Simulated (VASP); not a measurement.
# ScB2 (Fd-3m) in VASP: single point with r2SCAN

Aim: the single point of ScB2 with r2SCAN.

Everything below comes from runs of VASP 6.6.1. Logs are shortened: lines on timing, memory, paths and dates and some standing lists are left out, and cuts for length are marked.

## 1. The cell of the first run

It takes space group Fd-3m (No. 227, cubic). Conventional cell: a = 6.126 Å, b = 6.126 Å, c = 6.126 Å, α = 90.00°, β = 90.00°, γ = 90.00°. Within 3.4 Å of Sc (site symmetry -43m) lie 12 B at 2.54 Å and 4 Sc at 2.65 Å. Within 2.9 Å of B (site symmetry -3m) lie 6 B at 2.17 Å and 6 Sc at 2.54 Å.

## 2. Single point, r2SCAN

POSCAR

```
ScB2
1.0
    0.0000000000      3.0629900000      3.0629900000
    3.0629900000      0.0000000000      3.0629900000
    3.0629900000      3.0629900000      0.0000000000
Sc B
2 4
Direct
    0.2500000000      0.2500000000      0.2500000000
    0.0000000000      0.0000000000      0.0000000000
    0.6250000000      0.6250000000      0.6250000000
    0.1250000000      0.6250000000      0.6250000000
    0.6250000000      0.1250000000      0.6250000000
    0.6250000000      0.6250000000      0.1250000000
```

INCAR.step1

```
SYSTEM = ScB2
PREC     = Accurate       ! precision mode
ENCUT    = 910            ! plane-wave cutoff, eV
ISMEAR   = 0              ! smearing method
SIGMA    = 0.1            ! smearing width, eV
LREAL    = .False.        ! projectors in reciprocal space
LASPH    = .True.         ! aspherical terms in the spheres
NELM     = 120            ! most SCF steps
NBANDS   = 26             ! bands
GGA      = PE             ! functional
ALGO     = Normal         ! electronic algorithm
EDIFF    = 1E-5           ! SCF threshold, eV
LWAVE    = .True.         ! write WAVECAR
LCHARG   = .False.        ! write CHGCAR
GGA_COMPAT= .False.
```

INCAR.step2

```
SYSTEM = ScB2
PREC     = Accurate       ! precision mode
ENCUT    = 910            ! plane-wave cutoff, eV
EDIFF    = 1E-6           ! SCF threshold, eV
ISMEAR   = 0              ! smearing method
SIGMA    = 0.1            ! smearing width, eV
LREAL    = .False.        ! projectors in reciprocal space
LASPH    = .True.         ! aspherical terms in the spheres
NELM     = 120            ! most SCF steps
ALGO     = Normal         ! electronic algorithm
ISIF     = 2              ! what is computed and relaxed
LWAVE    = .False.        ! write WAVECAR
LCHARG   = .False.        ! write CHGCAR
METAGGA  = R2SCAN         ! meta-GGA
LMIXTAU  = .True.       
NBANDS   = 26             ! bands
ISTART   = 1            
GGA_COMPAT= .False.
```

KPOINTS

```
Automatic mesh
0
Gamma
  7 7 7
  0 0 0
```

Potentials or basis: VASP PAW PBE potentials, release 64 (Sc_sv, B_h).

Launch:

```sh
> cat potpaw_PBE.64/Sc_sv/POTCAR potpaw_PBE.64/B_h/POTCAR > POTCAR
> cp INCAR.step1 INCAR
> mpirun -np 1 vasp_std > vasp.out
> cp INCAR.step2 INCAR
> mpirun -np 1 vasp_std > vasp.out
```

OUTCAR:

```text
SYSTEM = ScB2
   PREC = Accurate
   ENCUT = 910
   EDIFF = 1E-6
   ISMEAR = 0
   LREAL = .False.
   LASPH = .True.
   NELM = 120
   ISIF = 2
   METAGGA = R2SCAN
   ISTART = 1

 ion  position               nearest neighbor table
   1  0.250  0.250  0.250-   2 2.65   2 2.65   2 2.65   2 2.65
   2  0.000  0.000  0.000-   1 2.65   1 2.65   1 2.65   1 2.65
   3  0.625  0.625  0.625-
   4  0.125  0.625  0.625-
   5  0.625  0.125  0.625-
   6  0.625  0.625  0.125-

  LATTYP: Found a face centered cubic cell.
 ALAT       =     6.1259800000

  Lattice vectors:

 A1 = (   0.0000000000,   3.0629900000,   3.0629900000)
 A2 = (   3.0629900000,   0.0000000000,   3.0629900000)
 A3 = (   3.0629900000,   3.0629900000,   0.0000000000)

Analysis of symmetry for initial positions (statically):
=====================================================================
 Subroutine PRICEL returns:
 Original cell was already a primitive cell.

 Routine SETGRP: Setting up the symmetry group for a
 face centered cubic supercell.

 Subroutine GETGRP returns: Found 48 space group operations
 (whereof 24 operations were pure point group operations)
 out of a pool of 48 trial point group operations.

The static configuration has the point symmetry T_d .
 The point group associated with its full space group is O_h .

Analysis of symmetry for dynamics (positions and initial velocities):
=====================================================================
 Subroutine PRICEL returns:
 Original cell was already a primitive cell.

 Routine SETGRP: Setting up the symmetry group for a
 face centered cubic supercell.

 Subroutine GETGRP returns: Found 48 space group operations
 (whereof 24 operations were pure point group operations)
 out of a pool of 48 trial point group operations.

The dynamic configuration has the point symmetry T_d .
 The point group associated with its full space group is O_h .

 Subroutine INISYM returns: Found 48 space group operations
 (whereof 24 operations are pure point group operations),
 and found     1 'primitive' translations

----------------------------------------------------------------------------------------

                                     Primitive cell

  volume of cell :      57.4734

  direct lattice vectors                    reciprocal lattice vectors
     0.000000000  3.062990000  3.062990000    -0.163239188  0.163239188  0.163239188
     3.062990000  0.000000000  3.062990000     0.163239188 -0.163239188  0.163239188
     3.062990000  3.062990000  0.000000000     0.163239188  0.163239188 -0.163239188

  length of vectors
     4.331721999  4.331721999  4.331721999     0.282738567  0.282738567  0.282738567

  position of ions in fractional coordinates (direct lattice)
     0.250000000  0.250000000  0.250000000
     0.000000000  0.000000000  0.000000000
     0.625000000  0.625000000  0.625000000
     0.125000000  0.625000000  0.625000000
     0.625000000  0.125000000  0.625000000
     0.625000000  0.625000000  0.125000000

  ion indices of the primitive-cell ions
   primitive index   ion index
                 1           1
                 2           2
                 3           3
                 4           4
                 5           5
                 6           6

----------------------------------------------------------------------------------------

 KPOINTS: Automatic mesh

Automatic generation of k-mesh.
 Grid dimensions read from file:
 generate k-points for:    7    7    7

 Generating k-lattice:

  Cartesian coordinates                     Fractional coordinates (reciprocal lattice)
    -0.023319884  0.023319884  0.023319884     0.142857143  0.000000000  0.000000000
     0.023319884 -0.023319884  0.023319884     0.000000000  0.142857143  0.000000000
     0.023319884  0.023319884 -0.023319884     0.000000000  0.000000000  0.142857143

  Length of vectors
     0.040391224  0.040391224  0.040391224

  Shift w.r.t. Gamma in fractional coordinates (k-lattice)
     0.000000000  0.000000000  0.000000000

 Subroutine IBZKPT returns following result:
 ===========================================

 Found     20 irreducible k-points:

 Following reciprocal coordinates:
            Coordinates               Weight
  0.000000  0.000000  0.000000      1.000000
  0.142857  0.000000  0.000000      8.000000
  0.285714  0.000000  0.000000      8.000000
  0.428571  0.000000  0.000000      8.000000
  0.142857  0.142857  0.000000      6.000000
  0.285714  0.142857  0.000000     24.000000
[... 12 lines left out ...]
 -0.428571  0.428571  0.142857     24.000000
 -0.285714  0.428571  0.142857     24.000000
   k-points           NKPTS =     20   k-points in BZ     NKDIM =     20   number of bands    NBANDS=     26
   number of dos      NEDOS =    301   number of ions     NIONS =      6
   total plane-waves  NPLWV = 110592
   dimension x,y,z NGX =    48 NGY =   48 NGZ =   48
   dimension x,y,z NGXF=    96 NGYF=   96 NGZF=   96
   ions per type =               2   4
   NGX,Y,Z   is equivalent  to a cutoff of  18.42, 18.42, 18.42 a.u.
   NGXF,Y,Z  is equivalent  to a cutoff of  36.84, 36.84, 36.84 a.u.
 SYSTEM =  ScB2
   PREC   = accura    normal or accurate (medium, high low for compatibility)
   ISTART =      1    job   : 0-new  1-cont  2-samecut
   ICHARG =      0    charge: 1-file 2-atom 10-const
   ISPIN  =      1    spin polarized calculation?
   LNONCOLLINEAR =      F non collinear calculations
   LSORBIT =      F    spin-orbit coupling
   LASPH  =      T    aspherical Exc in radial PAW
   ENCUT  =  910.0 eV  66.88 Ry    8.18 a.u.  10.65 10.65 10.65*2*pi/ulx,y,z
   NELM   =    120;   NELMIN=  2; NELMDL=  0     # of ELM steps
   EDIFF  = 0.1E-05   stopping-criterion for ELM
   LREAL  =      F    real-space projection
   EDIFFG = 0.1E-04   stopping-criterion for IOM
   NSW    =      0    number of steps for IOM
   IBRION =     -1    ionic relax: 0-MD 1-quasi-New 2-CG
   NFREE  =      0    steps in history (QN), initial steepest desc. (CG)
   ISIF   =      2    stress and relaxation
   ISYM   =      2    0-nonsym 1-usesym 2-fastsym
   POTIM  = 0.5000    time-step for ionic-motion
   TEBEG  =    0.0;   TEEND  =   0.0 temperature during run
   PSTRESS=    0.0 pullay stress
   NELECT =      34.0000    total number of electrons
   NUPDOWN=      -1.0000    fix difference up-down
   EMIN   =  10.00;   EMAX   =-10.00  energy-range for DOS
   EFERMI =   0.00;   METHOD = LEGACY
   ISMEAR =     0;   SIGMA  =   0.10  broadening in eV -4-tet -1-fermi 0-gaus
   EFERMI_NEDOS =   21; number of points for ismear=-14 and -15
   IALGO  =     38    algorithm
   IMIX   =      4    mixing-type and parameters
     AMIX     =   0.40;   BMIX     =  1.00
     AMIX_MAG =   1.60;   BMIX_MAG =  1.00
  volume/ion in A,a.u.               =       9.58        64.64
  Fermi-wavevector in a.u.,A,eV,Ry     =   1.374292  2.597035 25.697016  1.888677
  Thomas-Fermi vector in A             =   2.499731
   LORBIT       =      0    0 simple, 1 ext, 2 COOP (PROOUT), +10 PAW based schemes
   METAGGA = R2SCAN    functional components
   LHFCALC =     F    Hartree Fock is set to
   AEXX    =    0.0000 exact exchange contribution
   IVDW    =     0    specifies the selected vdW correction
   LEPSILON=     F    determine dielectric tensor
   LRPA    =     F    only Hartree local field effects (RPA)
 non-spin polarized calculation
 Gauss-broadening in eV      SIGMA  =   0.10
  energy-cutoff  :      910.00
  volume of cell :       57.47
 maximum number of plane-waves:      3647
 NGX is ok and might be reduce to    48
   NGX = 21   NGY = 21   NGZ = 21

 number of electron      34.0000001 magnetization

 Free energy of the ion-electron system (eV)
  ---------------------------------------------------
  ext. energy  EPLUGINS =         0.00000000
  ---------------------------------------------------
  free energy    TOTEN  =       -51.70733158 eV

  energy without entropy =      -51.69487445  energy(sigma->0) =      -51.70110302

 E-fermi :   8.0262     XC(G=0): -13.2674

 val. band max:        7.9977927683   @ k =  -0.4286   0.4286   0.1429
 cond. band min:       8.0406709972   @ k =  -0.4286   0.4286   0.0000
 fundamental gap:      0.0428782289
 Fermi energy:         8.0262167093

 k-point     1 :       0.0000    0.0000    0.0000
  band No.  band energies     occupation
      1     -42.4252      2.00000
      2     -41.9968      2.00000
      3     -20.3636      2.00000
      4     -20.3636      2.00000
      5     -20.3636      2.00000
      6     -19.7475      2.00000
[... 18 lines left out ...]
     25      15.2261      0.00000
     26      15.2261      0.00000

 k-point     2 :       0.1429    0.0000    0.0000
  band No.  band energies     occupation
      1     -42.4095      2.00000
      2     -42.0125      2.00000
      3     -20.3870      2.00000
      4     -20.3870      2.00000
      5     -20.3817      2.00000
      6     -19.7423      2.00000
[... 18 lines left out ...]
     25      14.3244      0.00000
     26      14.6470      0.00000

 k-point     3 :       0.2857    0.0000    0.0000
  band No.  band energies     occupation
      1     -42.3688      2.00000
      2     -42.0536      2.00000
      3     -20.4345      2.00000
      4     -20.4345      2.00000
      5     -20.4245      2.00000
      6     -19.7274      2.00000
[... 18 lines left out ...]
     25      13.7139      0.00000
     26      13.7139      0.00000

 k-point     4 :       0.4286    0.0000    0.0000
  band No.  band energies     occupation
      1     -42.3261      2.00000
      2     -42.0966      2.00000
      3     -20.4686      2.00000
      4     -20.4686      2.00000
      5     -20.4605      2.00000
      6     -19.7129      2.00000
[... 18 lines left out ...]
     25      13.4796      0.00000
     26      13.4796      0.00000
[... 380 lines left out ...]
      1     -42.2872      2.00000
      2     -42.1358      2.00000
      3     -20.5973      2.00000
      4     -20.5246      2.00000
      5     -20.2541      2.00000
      6     -19.8918      2.00000
[... 18 lines left out ...]
     25      13.7584      0.00000
     26      14.0588      0.00000

 k-point    19 :      -0.4286    0.4286    0.1429
  band No.  band energies     occupation
      1     -42.2544      2.00000
      2     -42.1686      2.00000
      3     -20.5948      2.00000
      4     -20.5734      2.00000
      5     -20.1563      2.00000
      6     -20.0037      2.00000
[... 18 lines left out ...]
     25      13.9007      0.00000
     26      14.0660      0.00000

 k-point    20 :      -0.2857    0.4286    0.1429
  band No.  band energies     occupation
      1     -42.2412      2.00000
      2     -42.1818      2.00000
      3     -20.6144      2.00000
      4     -20.5662      2.00000
      5     -20.1535      2.00000
      6     -19.9949      2.00000
[... 18 lines left out ...]
     25      13.6461      0.00000
     26      14.0045      0.00000

------------------------ aborting loop because EDIFF is reached ----------------------------------------

  FORCE on cell =-STRESS in cart. coord.  units (eV):
  Direction    XX          YY          ZZ          XY          YZ          ZX
  --------------------------------------------------------------------------------------
  -------------------------------------------------------------------------------------
  Total       -0.0206741     -0.0206741     -0.0206741      0.0000000      0.0000000      0.0000000
  in kB       -0.5763283     -0.5763283     -0.5763283      0.0000000      0.0000000      0.0000000
  external PRESSURE =      -0.5763283 kB  Pullay stress =       0.0000000 kB

 VOLUME and BASIS-vectors are now :
 -----------------------------------------------------------------------------
  energy-cutoff  :      910.00
  volume of cell :       57.47
      direct lattice vectors                 reciprocal lattice vectors
     0.000000000  3.062990000  3.062990000    -0.163239188  0.163239188  0.163239188
     3.062990000  0.000000000  3.062990000     0.163239188 -0.163239188  0.163239188
     3.062990000  3.062990000  0.000000000     0.163239188  0.163239188 -0.163239188

 POSITION                                       TOTAL-FORCE (eV/Angst)
 -----------------------------------------------------------------------------------
      1.53150      1.53150      1.53150        -0.000000     -0.000000     -0.000000
      0.00000      0.00000      0.00000         0.000000      0.000000      0.000000
      3.82874      3.82874      3.82874        -0.000000     -0.000000     -0.000000
      3.82874      2.29724      2.29724        -0.000000     -0.000000     -0.000000
      2.29724      3.82874      2.29724        -0.000000     -0.000000     -0.000000
      2.29724      2.29724      3.82874        -0.000000      0.000000     -0.000000
 -----------------------------------------------------------------------------------
    total drift:                               -0.000000      0.000000     -0.000000

  FREE ENERGIE OF THE ION-ELECTRON SYSTEM (eV)
  ---------------------------------------------------
  free  energy   TOTEN  =       -51.7073315774 eV

  energy  without entropy=      -51.6948744534  energy(sigma->0) =      -51.70110302
```

It took 3.2 min on 1 thread of AMD EPYC 9R45 (Zen 5), shared host; peak memory 0.35 GiB.

What came out:

```
Free energy            : -51.7073 eV
Pressure               : -0.1 GPa
Band gap on the k mesh : zero (bands 17 and 18 overlap by 4.02 eV)
```

Caveat: the PAW data sets were made with another functional, which shifts forces and pressure a little.
